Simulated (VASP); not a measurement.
## B2O: phonons from a supercell

Aim: the phonon dispersion and thermal properties of B2O. The start is a cell from a database of measured crystal structures.

Calculated with VASP 6.6.1; PBEsol; plane waves and PAW (O, B).

Most raw output is cut from this account.

## 1. Set-up

Symmetry: P-3m1, No. 164, trigonal system. The conventional cell has a = 2.879 Å, b = 2.879 Å, c = 7.052 Å, α = 90.00°, β = 90.00°, γ = 120.00°. Nearest to O lie 3 B at 1.74 Å. B has 3 B at 1.69 Å nearest. Nearest to B lie 1 B at 1.69 Å and 3 O at 1.74 Å. Farther neighbours and most contacts between anions are not listed.

## 2. Relax the host

First cell and atoms are relaxed at a raised cutoff, so that later runs start from this functional's own cell.

File INCAR:

```
SYSTEM = B2O
PREC = Accurate
ENCUT = 520
EDIFF = 1E-06
NELM = 120
ISMEAR = 0
SIGMA = 0.05
LREAL = .FALSE.
ALGO = Normal
GGA = PS
NBANDS = 18
LORBIT = 11
LWAVE = .FALSE.
LCHARG = .FALSE.
KPAR = 4
IBRION = 2
NSW = 40
ISIF = 3
EDIFFG = -0.02
POTIM = 0.4
```

File POSCAR:

```
B2O
1.0
    2.8790000000      0.0000000000      0.0000000000
   -1.4395000000      2.4932871375      0.0000000000
    0.0000000000      0.0000000000      7.0520000000
O B
2 4
Direct
    0.3333333333      0.6666666667      0.6940000000
    0.6666666667      0.3333333333      0.3060000000
    0.3333333333      0.6666666667      0.9770000000
    0.6666666667      0.3333333333      0.0230000000
    0.0000000000      0.0000000000      0.6200000000
    0.0000000000      0.0000000000      0.3800000000
```

File KPOINTS:

```
Automatic mesh
0
Gamma
8 8 3
0 0 0
```

PAW data sets: O and B (PBE family, release 64).

The run is started by

```
mpirun -np 4 vasp_std
```

The job ended after 2.5 min (4 MPI ranks of AMD EPYC 7R43, shared host; peak memory 0.6 GiB).

The k-mesh is coarse for a metal. The PAW data sets were made with PBE, which is usual practice but a small mismatch for other functionals. The run keeps the 12 symmetry operations of its start, so it cannot find a distortion of lower symmetry.

The steps of the relaxation (22 of 30):

```tsv
step	energy less that of the first step (eV)	largest force (eV/Å)	pressure (GPa)	volume (Å³)
1	0.0000	0.1659	-22.70	50.62
2	-0.8276	0.8634	0.97	43.88
4	-1.0516	0.6228	3.05	43.23
5	-1.1632	0.9334	-2.91	43.36
7	-1.2452	0.9447	2.92	42.85
8	-1.2488	1.0303	4.12	42.74
9	-1.2978	0.9926	5.25	42.81
11	-1.4758	0.5305	12.90	43.11
12	-1.5574	0.7115	9.65	44.16
13	-1.6247	1.0142	3.95	46.28
15	-1.7071	0.9087	-2.39	48.54
16	-1.7434	0.4788	-0.11	48.59
18	-1.7619	0.2679	3.66	48.69
19	-1.7859	0.1271	1.61	49.49
20	-1.7921	0.1808	0.29	50.02
22	-1.7955	0.2104	-0.81	50.15
23	-1.7955	0.2013	-0.78	50.15
24	-1.7988	0.1287	-0.67	49.97
26	-1.8017	0.1510	-0.44	49.58
27	-1.8036	0.0570	0.38	49.25
29	-1.8039	0.0415	-0.19	49.31
30	-1.8039	0.0126	-0.04	49.30
```

```tsv
cell as run	before	after	change
a (Å)	2.879	2.558	-11.2 %
b (Å)	2.879	2.558	-11.2 %
c (Å)	7.052	8.700	+23.4 %
volume (Å³/atom)	8.44	8.22	-2.6 %
```

The atoms that moved most (Å, as changes of fractional coordinates times the final cell):

```tsv
atom	dx	dy	dz	length
O2	0.000	0.000	0.280	0.280
O1	0.000	0.000	-0.280	0.280
B5	0.000	0.000	-0.176	0.176
B6	0.000	0.000	0.176	0.176
B3	0.000	0.000	-0.058	0.058
B4	0.000	0.000	0.058	0.058
```

Final coordinates:

```xyz
6
Lattice="2.5578 0.0000 0.0000 -1.2789 2.2151 0.0000 0.0000 0.0000 8.7005" Properties=species:S:1:pos:R:3 pbc="T T T"
O     0.0000    1.4767    5.7579
O     1.2789    0.7384    2.9426
B     0.0000    1.4767    8.4426
B     1.2789    0.7384    0.2579
B     0.0000    0.0000    5.2183
B     0.0000    0.0000    3.4822
```

This step gave:

| Property | Result |
| --- | --- |
| electronic steps | 209 |
| electrons | 24 |
| free energy (TOTEN) | -41.34 eV |
| energy at zero smearing | -41.34 eV |
| Fermi energy | 5.775 eV |
| pressure | -0.03841 GPa |
| metallic | yes |

The run ended after 30 ionic steps, 1.804 eV below its first step, once forces and stress met EDIFFG = -0.02.

An edge changed by 23 % against the database cell. In a metal the coarse mesh may share the blame.

## 3. Tight relaxation

Force constants are second derivatives, so residual forces and stress must first be far smaller than in an ordinary relaxation. Mesh or cutoff differ from the step before, as the input shows, which can move the cell too.

File INCAR:

```
SYSTEM = B2O
PREC = Accurate
ENCUT = 480
EDIFF = 1E-08
NELM = 120
ISMEAR = 1
SIGMA = 0.2
LREAL = .FALSE.
ALGO = Fast
GGA = PS
NBANDS = 18
LORBIT = 11
LWAVE = .FALSE.
LCHARG = .FALSE.
KPAR = 4
IBRION = 1
NSW = 30
ISIF = 3
EDIFFG = -0.002
POTIM = 0.4
```

File POSCAR:

```
B2O
1.0
    2.5578023361      0.0000000000      0.0000000000
   -1.2789011680      2.2151218009      0.0000000000
    0.0000000000      0.0000000000      8.7004516586
O B
2 4
Direct
    0.3333333333      0.6666666667      0.6617918059
    0.6666666667      0.3333333333      0.3382081941
    0.3333333333      0.6666666667      0.9703632116
    0.6666666667      0.3333333333      0.0296367884
    0.0000000000      0.0000000000      0.5997703097
    0.0000000000      0.0000000000      0.4002296903
```

File KPOINTS:

```
Automatic mesh
0
Gamma
15 15 4
0 0 0
```

The run is started by

```
mpirun -np 4 vasp_std
```

It took 4.4 min on 4 MPI ranks; peak memory 0.64 GiB; 18 min of CPU time.

Step by step:

```tsv
step	energy less that of the first step (eV)	largest force (eV/Å)	pressure (GPa)	volume (Å³)
1	0.0000	0.1248	2.00	49.30
2	-0.0148	0.1427	-0.10	49.88
3	-0.0305	0.2185	1.56	49.82
4	-0.0493	0.1676	0.29	50.32
5	-0.0712	0.1734	0.71	50.53
6	-0.0507	0.1382	0.19	50.33
7	-0.0848	0.0841	-0.63	51.01
8	-0.0892	0.0284	0.72	50.93
9	-0.0878	0.0505	0.37	50.93
10	-0.0890	0.0497	-0.03	51.08
11	-0.0905	0.0321	0.38	51.19
12	-0.0910	0.0347	0.25	51.32
13	-0.0914	0.0145	0.15	51.50
14	-0.0916	0.0272	-0.05	51.69
15	-0.0916	0.0197	0.05	51.63
16	-0.0916	0.0034	0.02	51.66
17	-0.0916	0.0028	0.01	51.67
18	-0.0916	0.0012	0.02	51.68
```

```tsv
conventional cell, symmetrised	before	after	change
a (Å)	2.558	2.513	-1.7 %
b (Å)	2.558	2.513	-1.7 %
c (Å)	8.700	9.449	+8.6 %
volume (Å³/atom)	8.22	8.61	+4.8 %
```

The atoms that moved most (Å, as changes of fractional coordinates times the final cell):

```tsv
atom	dx	dy	dz	length
O2	0.000	0.000	0.098	0.098
O1	0.000	0.000	-0.098	0.098
B6	0.000	0.000	0.067	0.067
B5	0.000	0.000	-0.067	0.067
B3	0.000	0.000	-0.059	0.059
B4	0.000	0.000	0.059	0.059
```

The relaxed structure:

```xyz
6
Lattice="2.5131 0.0000 0.0000 -1.2566 2.1764 0.0000 0.0000 0.0000 9.4486" Properties=species:S:1:pos:R:3 pbc="T T T"
O     0.0000    1.4510    6.1546
O     1.2566    0.7255    3.2941
B     0.0000    1.4510    9.1094
B     1.2566    0.7255    0.3392
B     0.0000    0.0000    5.5997
B     0.0000    0.0000    3.8490
```

Numbers from this step:

```yaml
electronic_steps: 186
free_energy_toten: -41.47 eV
energy_at_zero_smearing: -41.47 eV
fermi_energy: 5.229 eV
pressure: 0.01716 GPa
```

The run ended after 18 ionic steps, 0.092 eV below its first step, once forces and stress met EDIFFG = -0.002.

## 4. Force constants in the supercell

System of this step: B2O. The cell holds 54 atoms: 18 O and 36 B. Cell: a = 7.539 Å, b = 7.539 Å, c = 9.449 Å, α = 90.0°, β = 90.0°, γ = 120.0°. It derives from B2O.

Each independent atom is moved by 0.015 Å both ways; the forces give the force constants out to half the supercell.

File INCAR:

```
SYSTEM = B2O
PREC = Accurate
ENCUT = 480
EDIFF = 1E-07
NELM = 120
ISMEAR = 1
SIGMA = 0.2
LREAL = Auto
ALGO = Fast
GGA = PS
NBANDS = 148
LWAVE = .FALSE.
LCHARG = .FALSE.
KPAR = 4
IBRION = 6
NSW = 1
NFREE = 2
POTIM = 0.015
ISIF = 0
ADDGRID = .TRUE.
```

File POSCAR:

```
B2O
1.0
    7.5394386021      0.0000000000      0.0000000000
   -3.7697193009      6.5293453596      0.0000000000
    0.0000000000      0.0000000000      9.4486400236
O B
18 36
Direct
    0.1111111111      0.2222222222      0.6513691436
    0.1111111111      0.5555555556      0.6513691436
    0.1111111111      0.8888888889      0.6513691436
    0.4444444444      0.2222222222      0.6513691436
    0.4444444444      0.5555555556      0.6513691436
    0.4444444444      0.8888888889      0.6513691436
    0.7777777778      0.2222222222      0.6513691436
    0.7777777778      0.5555555556      0.6513691436
    0.7777777778      0.8888888889      0.6513691436
    0.2222222222      0.1111111111      0.3486308564
    0.2222222222      0.4444444444      0.3486308564
    0.2222222222      0.7777777778      0.3486308564
    0.5555555556      0.1111111111      0.3486308564
    0.5555555556      0.4444444444      0.3486308564
    0.5555555556      0.7777777778      0.3486308564
    0.8888888889      0.1111111111      0.3486308564
    0.8888888889      0.4444444444      0.3486308564
    0.8888888889      0.7777777778      0.3486308564
    0.1111111111      0.2222222222      0.9640982806
    0.1111111111      0.5555555556      0.9640982806
    0.1111111111      0.8888888889      0.9640982806
    0.4444444444      0.2222222222      0.9640982806
    0.4444444444      0.5555555556      0.9640982806
    0.4444444444      0.8888888889      0.9640982806
    0.7777777778      0.2222222222      0.9640982806
    0.7777777778      0.5555555556      0.9640982806
    0.7777777778      0.8888888889      0.9640982806
    0.2222222222      0.1111111111      0.0359017194
    0.2222222222      0.4444444444      0.0359017194
    0.2222222222      0.7777777778      0.0359017194
    0.5555555556      0.1111111111      0.0359017194
    0.5555555556      0.4444444444      0.0359017194
    0.5555555556      0.7777777778      0.0359017194
    0.8888888889      0.1111111111      0.0359017194
    0.8888888889      0.4444444444      0.0359017194
    0.8888888889      0.7777777778      0.0359017194
    0.0000000000      0.0000000000      0.5926436322
    0.0000000000      0.3333333333      0.5926436322
    0.0000000000      0.6666666667      0.5926436322
    0.3333333333      0.0000000000      0.5926436322
    0.3333333333      0.3333333333      0.5926436322
    0.3333333333      0.6666666667      0.5926436322
    0.6666666667      0.0000000000      0.5926436322
    0.6666666667      0.3333333333      0.5926436322
    0.6666666667      0.6666666667      0.5926436322
    0.0000000000      0.0000000000      0.4073563678
    0.0000000000      0.3333333333      0.4073563678
    0.0000000000      0.6666666667      0.4073563678
    0.3333333333      0.0000000000      0.4073563678
    0.3333333333      0.3333333333      0.4073563678
    0.3333333333      0.6666666667      0.4073563678
    0.6666666667      0.0000000000      0.4073563678
    0.6666666667      0.3333333333      0.4073563678
    0.6666666667      0.6666666667      0.4073563678
```

File KPOINTS:

```
Automatic mesh
0
Gamma
5 5 4
0 0 0
```

The run is started by

```
mpirun -np 4 vasp_std
```

Run time: 2.2 h. Hardware: 4 MPI ranks; peak memory 13 GiB.

The last energy, forces, stress and levels in OUTCAR belong to the last displaced cell, not to the cell of POSCAR.

This step gave:

| Item | Value |
| --- | --- |
| electrons | 216 |
| lowest frequency | -976.4 cm⁻¹ |
| highest frequency | 1135 cm⁻¹ |
| dynamically stable | no |

No long-range dipole term. Phonon branches along the path, in cm⁻¹:

```tsv
point	branch 1	branch 2	branch 3	branch 4	branch 15	branch 16	branch 17	branch 18
Γ	0	0	0	37	910	953	953	1135
0.47 of the way	-392	-209	114	220	938	949	971	1094
M	-594	-473	-456	327	954	983	1009	1083
0.47 of the way	-817	-483	-459	355	936	982	997	1057
K	-976	-518	-518	432	893	893	1011	1035
0.47 of the way	-521	-406	-216	283	942	971	995	1074
Γ	0	0	0	37	910	953	953	1135
0.47 of the way	12	12	33	35	910	953	953	1135
A	20	20	31	31	910	953	953	1135
0.47 of the way	-393	-209	114	220	938	949	971	1094
L	-594	-473	-456	327	954	983	1009	1083
0.53 of the way	-851	-490	-469	364	924	974	1001	1052
H	-976	-518	-518	432	893	893	1011	1035
0.47 of the way	-521	-406	-216	283	942	971	995	1074
A	20	20	31	31	910	953	953	1135
jump to L	-594	-473	-456	327	954	983	1009	1083
0.47 of the way	-594	-473	-456	327	954	983	1009	1083
M	-594	-473	-456	327	954	983	1009	1083
jump to K	-976	-518	-518	432	893	893	1011	1035
0.53 of the way	-976	-518	-518	432	893	893	1011	1035
H	-976	-518	-518	432	893	893	1011	1035
```

The phonon density of states has structure finer than the step of the table below, so its rows give means over 50 cm⁻¹, whole bins alone (the curve runs from -1000 to 1160 cm⁻¹). Peaks (cm⁻¹: height): 446.5: 0.029, 744.0: 0.0513, 765.4: 0.0357, 777.4: 0.0351, 952.2: 0.0379, 980.2: 0.0466, 1078.9: 0.0294.

Table of phonon density of states by frequency; means over each step:

```tsv
frequency (cm⁻¹)	phonon density of states (states/cm⁻¹/cell)
-950	9.4e-4
-900	0.00110
-850	0.00118
-800	0.00113
-750	0.00104
-700	0.00148
-650	0.00150
-600	0.00231
-550	0.00133
-500	0.00784
-450	0.0112
-400	0.00612
-350	0.00443
-300	0.00389
-250	0.00259
-200	0.00236
-150	0.00205
-100	0.00136
-50	0.00104
0	3.3e-4
50	0.00163
100	0.00267
150	0.00543
200	0.00292
250	0.00400
300	0.00789
350	0.0140
400	0.0135
450	0.0164
500	0.0106
550	0.0148
600	0.0134
650	0.0176
700	0.0308
750	0.0366
800	0.0163
850	0.00647
900	0.0146
950	0.0293
1000	0.0260
1050	0.00947
1100	0.00977
```

## 5. Outcome

* highest frequency: 1135 cm⁻¹
* lowest frequency: -976 cm⁻¹

**Reading.** The spectrum reaches 1135 cm⁻¹, and its lowest point lies at -976 cm⁻¹. Imaginary modes (printed as negative) make the structure unstable in the harmonic picture at these settings. Where their wave vectors fit the supercell they are computed directly; elsewhere they may come from the interpolation. Frequencies between the wave vectors that fit the supercell are interpolated.

[Lines on the potential files, build, host, timing and source positions are cut from VASP's logs without a mark.]

[Logs are printed without paths, hosts, clocks, repeated set-up lines and the standing remarks that a program may print on its own settings, such as how far it seeks lower states.]

[Hosts, paths, dates, database ids (printed as entryN), source tags and the programs' standing remarks are cut or masked in the printed files.]

[Runs that stopped without an error message from VASP are left out.]
